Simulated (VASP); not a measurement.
# Rb2Pd (Fm-3m) in VASP: further runs

Rb2Pd is run at these levels: r2SCAN; tasks: single point.

All numbers are computed with VASP 6.6.1; they aren't measurements. Logs are shortened: lines on timing, memory, paths and dates and some standing lists are left out, and cuts for length are marked.

## (1) The cell of the first run

Symmetry: Fm-3m, No. 225, cubic system. The conventional cell has a = 8.246 Å, b = 8.246 Å, c = 8.246 Å, α = 90.00°, β = 90.00°, γ = 90.00°. Rb (site symmetry -43m) has 4 Pd at 3.57 Å and 6 Rb at 4.12 Å within 4.7 Å. Within 4.7 Å of Pd (site symmetry m-3m) lie 8 Rb at 3.57 Å.

## (2) Single point, r2SCAN

POSCAR reads:

```
Rb2Pd
1.0
    0.0000000000      4.1232180000      4.1232180000
    4.1232180000      0.0000000000      4.1232180000
    4.1232180000      4.1232180000      0.0000000000
Rb Pd
2 1
Direct
    0.2500000000      0.2500000000      0.2500000000
    0.7500000000      0.7500000000      0.7500000000
    0.0000000000      0.0000000000      0.0000000000
```

INCAR.step1 reads:

```
  PREC = Accurate
  ENCUT = 520
  ISMEAR = 0
  SIGMA = 0.05
  LREAL = F
  LASPH = T
  NELM = 80
  NBANDS = 21
  GGA = PE
  ALGO = Normal
  EDIFF = 1E-4
  LWAVE = T
  LCHARG = F
```

INCAR.step2 reads:

```
  PREC = Accurate
  ENCUT = 520
  EDIFF = 1E-7
  ISMEAR = 0
  SIGMA = 0.05
  LREAL = F
  LASPH = T
  NELM = 80
  ALGO = Normal
  ISIF = 2
  LWAVE = F
  LCHARG = T
  METAGGA = R2SCAN
  LMIXTAU = T
  LELF = T
  LVHAR = T
  NBANDS = 21
  ISTART = 1
```

KPOINTS reads:

```
regular mesh
0
Gamma
  6 6 6
```

Potentials or basis: VASP PAW PBE potentials, release 64 (Rb_sv, Pd).

Command:

```
cat potpaw_PBE.64/Rb_sv/POTCAR potpaw_PBE.64/Pd/POTCAR > POTCAR
cp INCAR.step1 INCAR
mpirun -np 1 vasp_std > vasp.out
cp INCAR.step2 INCAR
mpirun -np 1 vasp_std > vasp.out
```

OUTCAR:

```text
PREC = Accurate
   ENCUT = 520
   EDIFF = 1E-7
   ISMEAR = 0
   LREAL = F
   LASPH = T
   NELM = 80
   ISIF = 2
   METAGGA = R2SCAN
   ISTART = 1

 ion  position               nearest neighbor table
   1  0.250  0.250  0.250-   3 3.57   3 3.57   3 3.57   3 3.57   2 4.12   2 4.12   2 4.12   2 4.12
                             2 4.12   2 4.12
   2  0.750  0.750  0.750-   3 3.57   3 3.57   3 3.57   3 3.57   1 4.12   1 4.12   1 4.12   1 4.12
                             1 4.12   1 4.12
   3  0.000  0.000  0.000-   2 3.57   2 3.57   2 3.57   1 3.57   2 3.57   1 3.57   1 3.57   1 3.57

  LATTYP: Found a face centered cubic cell.
 ALAT       =     8.2464360000

  Lattice vectors:

 A1 = (   0.0000000000,   4.1232180000,   4.1232180000)
 A2 = (   4.1232180000,   0.0000000000,   4.1232180000)
 A3 = (   4.1232180000,   4.1232180000,   0.0000000000)

Analysis of symmetry for initial positions (statically):
=====================================================================
 Subroutine PRICEL returns:
 Original cell was already a primitive cell.

 Routine SETGRP: Setting up the symmetry group for a
 face centered cubic supercell.

 Subroutine GETGRP returns: Found 48 space group operations
 (whereof 48 operations were pure point group operations)
 out of a pool of 48 trial point group operations.

The static configuration has the point symmetry O_h .

Analysis of symmetry for dynamics (positions and initial velocities):
=====================================================================
 Subroutine PRICEL returns:
 Original cell was already a primitive cell.

 Routine SETGRP: Setting up the symmetry group for a
 face centered cubic supercell.

 Subroutine GETGRP returns: Found 48 space group operations
 (whereof 48 operations were pure point group operations)
 out of a pool of 48 trial point group operations.

The dynamic configuration has the point symmetry O_h .

 Subroutine INISYM returns: Found 48 space group operations
 (whereof 48 operations are pure point group operations),
 and found     1 'primitive' translations

----------------------------------------------------------------------------------------

                                     Primitive cell

  volume of cell :     140.1971

  direct lattice vectors                    reciprocal lattice vectors
     0.000000000  4.123218000  4.123218000    -0.121264507  0.121264507  0.121264507
     4.123218000  0.000000000  4.123218000     0.121264507 -0.121264507  0.121264507
     4.123218000  4.123218000  0.000000000     0.121264507  0.121264507 -0.121264507

  length of vectors
     5.831110816  5.831110816  5.831110816     0.210036288  0.210036288  0.210036288

  position of ions in fractional coordinates (direct lattice)
     0.250000000  0.250000000  0.250000000
     0.750000000  0.750000000  0.750000000
     0.000000000  0.000000000  0.000000000

  ion indices of the primitive-cell ions
   primitive index   ion index
                 1           1
                 2           2
                 3           3

----------------------------------------------------------------------------------------

 KPOINTS: regular mesh

Automatic generation of k-mesh.
 Grid dimensions read from file:
 generate k-points for:    6    6    6

 Generating k-lattice:

  Cartesian coordinates                     Fractional coordinates (reciprocal lattice)
    -0.020210751  0.020210751  0.020210751     0.166666667  0.000000000  0.000000000
     0.020210751 -0.020210751  0.020210751     0.000000000  0.166666667  0.000000000
     0.020210751  0.020210751 -0.020210751     0.000000000  0.000000000  0.166666667

  Length of vectors
     0.035006048  0.035006048  0.035006048

  Shift w.r.t. Gamma in fractional coordinates (k-lattice)
     0.000000000  0.000000000  0.000000000

 Subroutine IBZKPT returns following result:
 ===========================================

 Found     16 irreducible k-points:

 Following reciprocal coordinates:
            Coordinates               Weight
  0.000000  0.000000  0.000000      1.000000
  0.166667  0.000000  0.000000      8.000000
  0.333333  0.000000  0.000000      8.000000
  0.500000  0.000000  0.000000      4.000000
  0.166667  0.166667  0.000000      6.000000
  0.333333  0.166667  0.000000     24.000000
[... 8 lines left out ...]
 -0.333333  0.333333  0.166667     24.000000
 -0.333333  0.500000  0.166667     12.000000
   k-points           NKPTS =     16   k-points in BZ     NKDIM =     16   number of bands    NBANDS=     21
   number of dos      NEDOS =    301   number of ions     NIONS =      3
   total plane-waves  NPLWV = 110592
   dimension x,y,z NGX =    48 NGY =   48 NGZ =   48
   dimension x,y,z NGXF=    96 NGYF=   96 NGZF=   96
   ions per type =               2   1
   NGX,Y,Z   is equivalent  to a cutoff of  13.68, 13.68, 13.68 a.u.
   NGXF,Y,Z  is equivalent  to a cutoff of  27.37, 27.37, 27.37 a.u.
 SYSTEM =  unknown system
   PREC   = accura    normal or accurate (medium, high low for compatibility)
   ISTART =      1    job   : 0-new  1-cont  2-samecut
   ICHARG =      0    charge: 1-file 2-atom 10-const
   ISPIN  =      1    spin polarized calculation?
   LNONCOLLINEAR =      F non collinear calculations
   LSORBIT =      F    spin-orbit coupling
   LASPH  =      T    aspherical Exc in radial PAW
   ENCUT  =  520.0 eV  38.22 Ry    6.18 a.u.  10.84 10.84 10.84*2*pi/ulx,y,z
   NELM   =     80;   NELMIN=  2; NELMDL=  0     # of ELM steps
   EDIFF  = 0.1E-06   stopping-criterion for ELM
   LREAL  =      F    real-space projection
   EDIFFG = 0.1E-05   stopping-criterion for IOM
   NSW    =      0    number of steps for IOM
   IBRION =     -1    ionic relax: 0-MD 1-quasi-New 2-CG
   NFREE  =      0    steps in history (QN), initial steepest desc. (CG)
   ISIF   =      2    stress and relaxation
   ISYM   =      2    0-nonsym 1-usesym 2-fastsym
   POTIM  = 0.5000    time-step for ionic-motion
   TEBEG  =    0.0;   TEEND  =   0.0 temperature during run
   PSTRESS=    0.0 pullay stress
   NELECT =      28.0000    total number of electrons
   NUPDOWN=      -1.0000    fix difference up-down
   EMIN   =  10.00;   EMAX   =-10.00  energy-range for DOS
   EFERMI =   0.00;   METHOD = LEGACY
   ISMEAR =     0;   SIGMA  =   0.05  broadening in eV -4-tet -1-fermi 0-gaus
   EFERMI_NEDOS =   21; number of points for ismear=-14 and -15
   IALGO  =     38    algorithm
   IMIX   =      4    mixing-type and parameters
     AMIX     =   0.40;   BMIX     =  1.00
     AMIX_MAG =   1.60;   BMIX_MAG =  1.00
  volume/ion in A,a.u.               =      46.73       315.37
  Fermi-wavevector in a.u.,A,eV,Ry     =   0.956932  1.808340 12.459119  0.915719
  Thomas-Fermi vector in A             =   2.085905
   LORBIT       =      0    0 simple, 1 ext, 2 COOP (PROOUT), +10 PAW based schemes
   METAGGA = R2SCAN    functional components
   LHFCALC =     F    Hartree Fock is set to
   AEXX    =    0.0000 exact exchange contribution
   IVDW    =     0    specifies the selected vdW correction
   LEPSILON=     F    determine dielectric tensor
   LRPA    =     F    only Hartree local field effects (RPA)
 non-spin polarized calculation
 Gauss-broadening in eV      SIGMA  =   0.05
  energy-cutoff  :      520.00
  volume of cell :      140.20
 maximum number of plane-waves:      3812
 NGX is ok and might be reduce to    48
   NGX = 21   NGY = 21   NGZ = 21

 number of electron      27.9999999 magnetization

 Free energy of the ion-electron system (eV)
  ---------------------------------------------------
  ext. energy  EPLUGINS =         0.00000000
  ---------------------------------------------------
  free energy    TOTEN  =       -50.44482610 eV

  energy without entropy =      -50.44482610  energy(sigma->0) =      -50.44482610

 E-fermi :   0.7460     XC(G=0):  -7.3492

 val. band max:        0.5282044255   @ k =  -0.3333   0.5000   0.1667
 cond. band min:       1.5342298017   @ k =   0.5000   0.0000   0.0000
 fundamental gap:      1.0060253762
 Fermi energy:         0.7460489242

 k-point     1 :       0.0000    0.0000    0.0000
  band No.  band energies     occupation
      1     -27.9840      2.00000
      2     -27.9274      2.00000
      3     -11.6476      2.00000
      4     -11.6476      2.00000
      5     -11.6476      2.00000
      6     -11.4040      2.00000
[... 13 lines left out ...]
     20       5.1968      0.00000
     21       8.5469      0.00000

 k-point     2 :       0.1667    0.0000    0.0000
  band No.  band energies     occupation
      1     -27.9801      2.00000
      2     -27.9311      2.00000
      3     -11.6358      2.00000
      4     -11.6327      2.00000
      5     -11.6327      2.00000
      6     -11.4294      2.00000
[... 13 lines left out ...]
     20       6.0084      0.00000
     21       7.4406      0.00000

 k-point     3 :       0.3333    0.0000    0.0000
  band No.  band energies     occupation
      1     -27.9695      2.00000
      2     -27.9413      2.00000
      3     -11.6030      2.00000
      4     -11.5912      2.00000
      5     -11.5912      2.00000
      6     -11.4887      2.00000
[... 13 lines left out ...]
     20       6.0127      0.00000
     21       6.4215      0.00000
[... 265 lines left out ...]
 k-point    15 :      -0.3333    0.3333    0.1667
  band No.  band energies     occupation
      1     -27.9552      2.00000
      2     -27.9552      2.00000
      3     -11.7018      2.00000
      4     -11.6924      2.00000
      5     -11.5375      2.00000
      6     -11.5363      2.00000
[... 13 lines left out ...]
     20       5.9646      0.00000
     21       6.1089      0.00000

 k-point    16 :      -0.3333    0.5000    0.1667
  band No.  band energies     occupation
      1     -27.9598      2.00000
      2     -27.9505      2.00000
      3     -11.7377      2.00000
      4     -11.7053      2.00000
      5     -11.6142      2.00000
      6     -11.4568      2.00000
[... 13 lines left out ...]
     20       5.7244      0.00000
     21       6.1821      0.00000

------------------------ aborting loop because EDIFF is reached ----------------------------------------

  FORCE on cell =-STRESS in cart. coord.  units (eV):
  Direction    XX          YY          ZZ          XY          YZ          ZX
  --------------------------------------------------------------------------------------
  -------------------------------------------------------------------------------------
  Total       -0.4458242     -0.4458242     -0.4458242      0.0000000      0.0000000      0.0000000
  in kB       -5.0948961     -5.0948961     -5.0948961      0.0000000      0.0000000      0.0000000
  external PRESSURE =      -5.0948961 kB  Pullay stress =       0.0000000 kB

 VOLUME and BASIS-vectors are now :
 -----------------------------------------------------------------------------
  energy-cutoff  :      520.00
  volume of cell :      140.20
      direct lattice vectors                 reciprocal lattice vectors
     0.000000000  4.123218000  4.123218000    -0.121264507  0.121264507  0.121264507
     4.123218000  0.000000000  4.123218000     0.121264507 -0.121264507  0.121264507
     4.123218000  4.123218000  0.000000000     0.121264507  0.121264507 -0.121264507

 POSITION                                       TOTAL-FORCE (eV/Angst)
 -----------------------------------------------------------------------------------
      2.06161      2.06161      2.06161        -0.000000     -0.000000      0.000000
      6.18483      6.18483      6.18483         0.000000      0.000000     -0.000000
      0.00000      0.00000      0.00000         0.000000      0.000000     -0.000000
 -----------------------------------------------------------------------------------
    total drift:                               -0.000000     -0.000000      0.000000

  FREE ENERGIE OF THE ION-ELECTRON SYSTEM (eV)
  ---------------------------------------------------
  free  energy   TOTEN  =       -50.4448260962 eV

  energy  without entropy=      -50.4448260962  energy(sigma->0) =      -50.44482610
```

Wall time 4 min (1 thread of Intel Xeon Platinum 8488C (Sapphire Rapids), shared host); peak memory 0.37 GiB.

What came out:

- Free energy: -50.4448 eV
- Pressure: -0.5 GPa
- Band gap on the k mesh: 1.01 eV (least direct gap 1.15 eV)

Levels at points of the mesh, in eV from the valence-band top:
```
           k point  band 12  band 13  band 14  band 15  band 16  band 17
(0.00, 0.00, 0.00)    -0.52    -0.52    -0.52     2.68     2.68     2.68
(0.50, 0.00, 0.00)    -0.54    -0.54    -0.33     1.01     3.46     3.46
(0.50, 0.50, 0.00)    -0.55    -0.52     0.00     1.15     2.59     3.69
```

Caveat: the PAW data sets were made with another functional, which shifts forces and pressure a little.

## (3) Single point, r2SCAN

POSCAR is that of step 2.

INCAR.step1 reads:

```
SYSTEM = Rb2Pd
ALGO     = Normal         ! electronic algorithm
EDIFF    = 1E-4           ! SCF threshold, eV
ENCUT    = 520            ! plane-wave cutoff, eV
GGA      = PE             ! functional
ISMEAR   = 0              ! smearing method
LASPH    = .True.         ! aspherical terms in the spheres
LCHARG   = .False.        ! write CHGCAR
LREAL    = .False.        ! projectors in reciprocal space
LWAVE    = .True.         ! write WAVECAR
NBANDS   = 21             ! bands
NELM     = 80             ! most SCF steps
PREC     = Accurate       ! precision mode
SIGMA    = 0.05           ! smearing width, eV
```

INCAR.step2 reads:

```
SYSTEM = Rb2Pd
ALGO     = Normal         ! electronic algorithm
EDIFF    = 1E-6           ! SCF threshold, eV
ENCUT    = 520            ! plane-wave cutoff, eV
ISIF     = 2              ! what is computed and relaxed
ISMEAR   = 0              ! smearing method
ISTART   = 1            
LASPH    = .True.         ! aspherical terms in the spheres
LCHARG   = .False.        ! write CHGCAR
LMIXTAU  = .True.       
LREAL    = .False.        ! projectors in reciprocal space
LWAVE    = .False.        ! write WAVECAR
METAGGA  = R2SCAN         ! meta-GGA
NBANDS   = 21             ! bands
NELM     = 80             ! most SCF steps
PREC     = Accurate       ! precision mode
SIGMA    = 0.05           ! smearing width, eV
```

KPOINTS reads:

```
k-points
0
Gamma
  6 6 6
  0 0 0
```

Potentials or basis: VASP PAW PBE potentials, release 64 (Rb_sv, Pd).

Command:

```
cat potpaw_PBE.64/Rb_sv/POTCAR potpaw_PBE.64/Pd/POTCAR > POTCAR
cp INCAR.step1 INCAR
mpirun -np 1 vasp_std > vasp.out
cp INCAR.step2 INCAR
mpirun -np 1 vasp_std > vasp.out
```

Wall time 2.4 min (1 thread of Intel Xeon Platinum 8488C (Sapphire Rapids), shared host); peak memory 0.37 GiB.

Results (log left out):

```
Free energy            : -50.4448 eV
Pressure               : -0.5 GPa
Band gap on the k mesh : 1.01 eV (least direct gap 1.15 eV)
```

Levels at points of the mesh, in eV from the valence-band top:
```
           k point  band 11  band 12  band 13  band 14  band 15  band 16  band 17  band 18
(0.00, 0.00, 0.00)    -0.63    -0.52    -0.52    -0.52     2.68     2.68     2.68     4.55
(0.50, 0.00, 0.00)    -0.59    -0.54    -0.54    -0.33     1.01     3.46     3.46     4.84
(0.50, 0.50, 0.00)    -0.55    -0.55    -0.52     0.00     1.15     2.59     3.69     3.69
```

Caveat: the PAW data sets were made with another functional, which shifts forces and pressure a little. A k mesh can miss the band edges.
